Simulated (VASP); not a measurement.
# ZrTi (P4/mmm) in VASP: further runs

The runs below take ZrTi through single point, with r2SCAN+D4.

Program: VASP 6.6.1. These are calculated values, not measurements. Logs are shortened: lines on timing, memory, paths and dates and some standing lists are left out, and cuts for length are marked.

### Step 1. The cell of the first run

It takes space group P4/mmm (No. 123, tetragonal). The conventional cell has a = 3.153 Å, b = 3.153 Å, c = 4.253 Å, α = 90.00°, β = 90.00°, γ = 90.00°. Within 4.5 Å of Zr (site symmetry 4/mmm) lie 8 Ti at 3.08 Å and 10 Zr at 3.15 to 4.46 Å. Ti (site symmetry 4/mmm) has 8 Zr at 3.08 Å and 10 Ti at 3.15 to 4.46 Å within 4.5 Å.

### Step 2. Single point, r2SCAN+D4

File POSCAR:

```
ZrTi
1.0
    3.1528862093      0.0000000000      0.0000000000
    0.0000000000      3.1528862093      0.0000000000
    0.0000000000      0.0000000000      4.2530050848
Zr Ti
1 1
Direct
    0.5000000000      0.5000000000      0.5000000000
    0.0000000000      0.0000000000      0.0000000000
```

File INCAR.step1:

```
  PREC = Accurate
  ENCUT = 520
  ISMEAR = 1
  SIGMA = 0.3
  LREAL = F
  LASPH = T
  NELM = 100
  NBANDS = 19
  GGA = PE
  ALGO = Normal
  EDIFF = 1E-4
  LWAVE = T
  LCHARG = F
```

File INCAR.step2:

```
  PREC = Accurate
  ENCUT = 520
  EDIFF = 1E-7
  ISMEAR = 1
  SIGMA = 0.3
  LREAL = F
  LASPH = T
  NELM = 100
  ALGO = Normal
  ISIF = 2
  LWAVE = F
  LCHARG = F
  METAGGA = R2SCAN
  LMIXTAU = T
  IVDW = 13
  VDW_S6 = 1.0
  VDW_S8 = 0.6018749
  VDW_A1 = 0.51559235
  VDW_A2 = 5.77342911
  NBANDS = 19
  ISTART = 1
```

File KPOINTS:

```
Automatic mesh
0
Gamma
  9 9 7
```

Potentials or basis: VASP PAW PBE potentials, release 64 (Zr_sv, Ti_sv).

Command:

```bash
$ cat potpaw_PBE.64/Zr_sv/POTCAR potpaw_PBE.64/Ti_sv/POTCAR > POTCAR
$ cp INCAR.step1 INCAR
$ mpirun -np 1 vasp_std > vasp.out
$ cp INCAR.step2 INCAR
$ mpirun -np 1 vasp_std > vasp.out
```

OUTCAR:

```text
PREC = Accurate
   ENCUT = 520
   EDIFF = 1E-7
   ISMEAR = 1
   LREAL = F
   LASPH = T
   NELM = 100
   ISIF = 2
   METAGGA = R2SCAN
   IVDW = 13
   ISTART = 1

 ion  position               nearest neighbor table
   1  0.500  0.500  0.500-   2 3.08   2 3.08   2 3.08   2 3.08   2 3.08   2 3.08   2 3.08   2 3.08

   2  0.000  0.000  0.000-   1 3.08   1 3.08   1 3.08   1 3.08   1 3.08   1 3.08   1 3.08   1 3.08

  LATTYP: Found a simple tetragonal cell.
 ALAT       =     3.1528862093
 C/A-ratio  =     1.3489243831

  Lattice vectors:

 A1 = (   3.1528862093,   0.0000000000,   0.0000000000)
 A2 = (   0.0000000000,   3.1528862093,   0.0000000000)
 A3 = (   0.0000000000,   0.0000000000,   4.2530050848)

Analysis of symmetry for initial positions (statically):
=====================================================================
 Subroutine PRICEL returns:
 Original cell was already a primitive cell.

 Routine SETGRP: Setting up the symmetry group for a
 simple tetragonal supercell.

 Subroutine GETGRP returns: Found 16 space group operations
 (whereof 16 operations were pure point group operations)
 out of a pool of 16 trial point group operations.

The static configuration has the point symmetry D_4h.

Analysis of symmetry for dynamics (positions and initial velocities):
=====================================================================
 Subroutine PRICEL returns:
 Original cell was already a primitive cell.

 Routine SETGRP: Setting up the symmetry group for a
 simple tetragonal supercell.

 Subroutine GETGRP returns: Found 16 space group operations
 (whereof 16 operations were pure point group operations)
 out of a pool of 16 trial point group operations.

The dynamic configuration has the point symmetry D_4h.

 Subroutine INISYM returns: Found 16 space group operations
 (whereof 16 operations are pure point group operations),
 and found     1 'primitive' translations

----------------------------------------------------------------------------------------

                                     Primitive cell

  volume of cell :      42.2778

  direct lattice vectors                    reciprocal lattice vectors
     3.152886209  0.000000000  0.000000000     0.317169709  0.000000000  0.000000000
     0.000000000  3.152886209  0.000000000     0.000000000  0.317169709  0.000000000
     0.000000000  0.000000000  4.253005085     0.000000000  0.000000000  0.235127864

  length of vectors
     3.152886209  3.152886209  4.253005085     0.317169709  0.317169709  0.235127864

  position of ions in fractional coordinates (direct lattice)
     0.500000000  0.500000000  0.500000000
     0.000000000  0.000000000  0.000000000

  ion indices of the primitive-cell ions
   primitive index   ion index
                 1           1
                 2           2

----------------------------------------------------------------------------------------

 KPOINTS: Automatic mesh

Automatic generation of k-mesh.
 Grid dimensions read from file:
 generate k-points for:    9    9    7

 Generating k-lattice:

  Cartesian coordinates                     Fractional coordinates (reciprocal lattice)
     0.035241079  0.000000000  0.000000000     0.111111111  0.000000000  0.000000000
     0.000000000  0.035241079  0.000000000     0.000000000  0.111111111  0.000000000
     0.000000000  0.000000000  0.033589695     0.000000000  0.000000000  0.142857143

  Length of vectors
     0.035241079  0.035241079  0.033589695

  Shift w.r.t. Gamma in fractional coordinates (k-lattice)
     0.000000000  0.000000000  0.000000000

 Subroutine IBZKPT returns following result:
 ===========================================

 Found     60 irreducible k-points:

 Following reciprocal coordinates:
            Coordinates               Weight
  0.000000  0.000000  0.000000      1.000000
  0.111111  0.000000  0.000000      4.000000
  0.222222  0.000000  0.000000      4.000000
  0.333333  0.000000  0.000000      4.000000
  0.444444  0.000000  0.000000      4.000000
  0.111111  0.111111  0.000000      4.000000
[... 16 lines left out ...]
  0.333333  0.111111  0.142857     16.000000
  0.444444  0.111111  0.142857     16.000000
 [... further k-points ...]
   k-points           NKPTS =     60   k-points in BZ     NKDIM =     60   number of bands    NBANDS=     19
   number of dos      NEDOS =    301   number of ions     NIONS =      2
   total plane-waves  NPLWV =  18432
   dimension x,y,z NGX =    24 NGY =   24 NGZ =   32
   dimension x,y,z NGXF=    48 NGYF=   48 NGZF=   64
   ions per type =               1   1
   NGX,Y,Z   is equivalent  to a cutoff of  12.65, 12.65, 12.51 a.u.
   NGXF,Y,Z  is equivalent  to a cutoff of  25.31, 25.31, 25.02 a.u.
 SYSTEM =  unknown system
   PREC   = accura    normal or accurate (medium, high low for compatibility)
   ISTART =      1    job   : 0-new  1-cont  2-samecut
   ICHARG =      0    charge: 1-file 2-atom 10-const
   ISPIN  =      1    spin polarized calculation?
   LNONCOLLINEAR =      F non collinear calculations
   LSORBIT =      F    spin-orbit coupling
   LASPH  =      T    aspherical Exc in radial PAW
   ENCUT  =  520.0 eV  38.22 Ry    6.18 a.u.   5.86  5.86  7.91*2*pi/ulx,y,z
   NELM   =    100;   NELMIN=  2; NELMDL=  0     # of ELM steps
   EDIFF  = 0.1E-06   stopping-criterion for ELM
   LREAL  =      F    real-space projection
   EDIFFG = 0.1E-05   stopping-criterion for IOM
   NSW    =      0    number of steps for IOM
   IBRION =     -1    ionic relax: 0-MD 1-quasi-New 2-CG
   NFREE  =      0    steps in history (QN), initial steepest desc. (CG)
   ISIF   =      2    stress and relaxation
   ISYM   =      2    0-nonsym 1-usesym 2-fastsym
   POTIM  = 0.5000    time-step for ionic-motion
   TEBEG  =    0.0;   TEEND  =   0.0 temperature during run
   PSTRESS=    0.0 pullay stress
   NELECT =      24.0000    total number of electrons
   NUPDOWN=      -1.0000    fix difference up-down
   EMIN   =  10.00;   EMAX   =-10.00  energy-range for DOS
   EFERMI =   0.00;   METHOD = LEGACY
   ISMEAR =     1;   SIGMA  =   0.30  broadening in eV -4-tet -1-fermi 0-gaus
   EFERMI_NEDOS =   21; number of points for ismear=-14 and -15
   IALGO  =     38    algorithm
   IMIX   =      4    mixing-type and parameters
     AMIX     =   0.40;   BMIX     =  1.00
     AMIX_MAG =   1.60;   BMIX_MAG =  1.00
  volume/ion in A,a.u.               =      21.14       142.65
  Fermi-wavevector in a.u.,A,eV,Ry     =   1.355526  2.561572 25.000023  1.837450
  Thomas-Fermi vector in A             =   2.482606
   LORBIT       =      0    0 simple, 1 ext, 2 COOP (PROOUT), +10 PAW based schemes
   METAGGA = R2SCAN    functional components
   LHFCALC =     F    Hartree Fock is set to
   AEXX    =    0.0000 exact exchange contribution
   IVDW    =    13    specifies the selected vdW correction
   LEPSILON=     F    determine dielectric tensor
   LRPA    =     F    only Hartree local field effects (RPA)
 non-spin polarized calculation
 Methfessel and Paxton  Order N= 1 SIGMA  =   0.30
  energy-cutoff  :      520.00
  volume of cell :       42.28
 maximum number of plane-waves:      1152
 NGX is ok and might be reduce to    24
   NGX = 11   NGY = 11   NGZ = 15

 number of electron      23.9999997 magnetization

 Free energy of the ion-electron system (eV)
  ---------------------------------------------------
  ext. energy  EPLUGINS =         0.00000000
  ---------------------------------------------------
  free energy    TOTEN  =       -35.47716802 eV

  energy without entropy =      -35.47314309  energy(sigma->0) =      -35.47582638

 E-fermi :   8.1822     XC(G=0): -11.9612

 val. band max:        8.1815486778   @ k =   0.2222   0.1111   0.1429
 cond. band min:       8.1842774476   @ k =   0.3333   0.2222   0.4286
 fundamental gap:      0.0027287699
 Fermi energy:         8.1822016914

 k-point     1 :       0.0000    0.0000    0.0000
  band No.  band energies     occupation
      1     -51.1303      2.00000
      2     -41.9827      2.00000
      3     -26.3526      2.00000
      4     -26.2259      2.00000
      5     -26.2259      2.00000
      6     -19.3202      2.00000
[... 11 lines left out ...]
     18      13.0849     -0.00000
     19      13.0849     -0.00000

 k-point     2 :       0.1111    0.0000    0.0000
  band No.  band energies     occupation
      1     -51.1283      2.00000
      2     -41.9756      2.00000
      3     -26.3493      2.00000
      4     -26.2459      2.00000
      5     -26.2239      2.00000
      6     -19.3141      2.00000
[... 11 lines left out ...]
     18      12.8616     -0.00000
     19      12.9855     -0.00000

 k-point     3 :       0.2222    0.0000    0.0000
  band No.  band energies     occupation
      1     -51.1235      2.00000
      2     -41.9576      2.00000
      3     -26.3409      2.00000
      4     -26.2964      2.00000
      5     -26.2191      2.00000
      6     -19.2987      2.00000
[... 11 lines left out ...]
     18      11.9251     -0.00000
     19      12.7071     -0.00000

 k-point     4 :       0.3333    0.0000    0.0000
  band No.  band energies     occupation
      1     -51.1179      2.00000
      2     -41.9370      2.00000
      3     -26.3533      2.00000
      4     -26.3314      2.00000
      5     -26.2135      2.00000
      6     -19.5139      2.00000
[... 407 lines left out ...]
     18      11.6644     -0.00000
     19      12.5901     -0.00000

 k-point    23 :       0.3333    0.1111    0.1429
  band No.  band energies     occupation
      1     -51.1160      2.00000
      2     -41.9297      2.00000
      3     -26.3529      2.00000
      4     -26.3305      2.00000
      5     -26.2336      2.00000
      6     -19.5005      2.00000
[... 11 lines left out ...]
     18      11.6878     -0.00000
     19      12.5174     -0.00000

 k-point    24 :       0.4444    0.1111    0.1429
  band No.  band energies     occupation
      1     -51.1124      2.00000
      2     -41.9161      2.00000
      3     -26.3900      2.00000
      4     -26.3254      2.00000
      5     -26.2300      2.00000
      6     -19.6353      2.00000
[... 11 lines left out ...]
     18      11.9852     -0.00000
     19      12.4288     -0.00000

 [... further k-points ...]

------------------------ aborting loop because EDIFF is reached ----------------------------------------

  DFT-D4 for vdW energy calculation

  Edisp (eV):   -0.12658

  FORCE on cell =-STRESS in cart. coord.  units (eV):
  Direction    XX          YY          ZZ          XY          YZ          ZX
  --------------------------------------------------------------------------------------
  -------------------------------------------------------------------------------------
  Total      -1.06551    -1.06551    -0.96377     0.00000     0.00000     0.00000
  in kB     -40.37919   -40.37919   -36.52348     0.00000     0.00000     0.00000
  external pressure =      -39.09 kB  Pullay stress =        0.00 kB

 VOLUME and BASIS-vectors are now :
 -----------------------------------------------------------------------------
  energy-cutoff  :      520.00
  volume of cell :       42.28
      direct lattice vectors                 reciprocal lattice vectors
     3.152886209  0.000000000  0.000000000     0.317169709  0.000000000  0.000000000
     0.000000000  3.152886209  0.000000000     0.000000000  0.317169709  0.000000000
     0.000000000  0.000000000  4.253005085     0.000000000  0.000000000  0.235127864

 POSITION                                       TOTAL-FORCE (eV/Angst)
 -----------------------------------------------------------------------------------
      1.57644      1.57644      2.12650         0.000000      0.000000      0.000000
      0.00000      0.00000      0.00000         0.000000      0.000000      0.000000
 -----------------------------------------------------------------------------------
    total drift:                                0.000000      0.000000     -0.000000

  FREE ENERGIE OF THE ION-ELECTRON SYSTEM (eV)
  ---------------------------------------------------
  free  energy   TOTEN  =       -35.6037522556 eV

  energy  without entropy=      -35.5997273264  energy(sigma->0) =      -35.60241061
```

Wall time 1.9 min (1 thread of Intel Xeon Platinum 8259CL at 2.50GHz (Skylake/Cascade Lake), shared host); peak memory 0.19 GiB.

Results:

- Free energy: -35.6038 eV
- Pressure: -3.9 GPa
- Band gap on the k mesh: zero (bands 12 and 13 overlap by 1.27 eV)
- Dispersion energy per atom: -0.063 eV

Caveat: the cell stands under tension; so wide a smearing shifts energies and pressures; the PAW data sets were made with another functional, which shifts forces and pressure a little.

### Step 3. Single point, r2SCAN+D4

This run uses another cell than the first one, of 21.75 Å³/atom.

File POSCAR:

```
ZrTi
1.0
    3.1829155044      0.0000000000      0.0000000000
    0.0000000000      3.1829155044      0.0000000000
    0.0000000000      0.0000000000      4.2935123330
Zr Ti
1 1
Direct
    0.5000000000      0.5000000000      0.5000000000
    0.0000000000      0.0000000000      0.0000000000
```

File INCAR.step1:

```
  ALGO = Normal
  EDIFF = 1E-4
  ENCUT = 520
  GGA = PE
  ISMEAR = 1
  LASPH = T
  LCHARG = F
  LREAL = F
  LWAVE = T
  NBANDS = 19
  NELM = 80
  PREC = Accurate
  SIGMA = 0.3
```

File INCAR.step2:

```
  ALGO = Normal
  EDIFF = 1E-6
  ENCUT = 520
  ISIF = 2
  ISMEAR = 1
  ISTART = 1
  IVDW = 13
  LASPH = T
  LCHARG = F
  LMIXTAU = T
  LREAL = F
  LWAVE = F
  METAGGA = R2SCAN
  NBANDS = 19
  NELM = 80
  PREC = Accurate
  SIGMA = 0.3
  VDW_A1 = 0.51559235
  VDW_A2 = 5.77342911
  VDW_S6 = 1.0
  VDW_S8 = 0.6018749
```

File KPOINTS:

```
k-points
0
Gamma
  9 9 7
```

Potentials or basis: VASP PAW PBE potentials, release 64 (Zr_sv, Ti_sv).

Command:

```bash
$ cat potpaw_PBE.64/Zr_sv/POTCAR potpaw_PBE.64/Ti_sv/POTCAR > POTCAR
$ cp INCAR.step1 INCAR
$ mpirun -np 1 vasp_std > vasp.out
$ cp INCAR.step2 INCAR
$ mpirun -np 1 vasp_std > vasp.out
```

Wall time 1.8 min (1 thread of Intel Xeon Platinum 8259CL at 2.50GHz (Skylake/Cascade Lake), shared host); peak memory 0.19 GiB.

The run converged. Its results:

```
Free energy                : -35.5652 eV
Pressure                   : -6.3 GPa
Band gap on the k mesh     : zero (bands 12 and 13 overlap by 1.24 eV)
Dispersion energy per atom : -0.062 eV
```

Stress tensor (GPa, compression positive):
```
-6.41  0.00  0.00
 0.00 -6.41  0.00
 0.00  0.00 -5.93
```

Levels at points of the mesh, in eV from the Fermi level:
| k point | band 9 | band 10 | band 11 | band 12 | band 13 | band 14 | band 15 | band 16 |
| --- | --- | --- | --- | --- | --- | --- | --- | --- |
| (0.00, 0.00, 0.00) | -5.99 | -2.60 | -1.93 | 0.81 | 0.81 | 1.21 | 2.28 | 3.01 |

Caveat: the cell stands under tension; so wide a smearing shifts energies and pressures; the PAW data sets were made with another functional, which shifts forces and pressure a little.
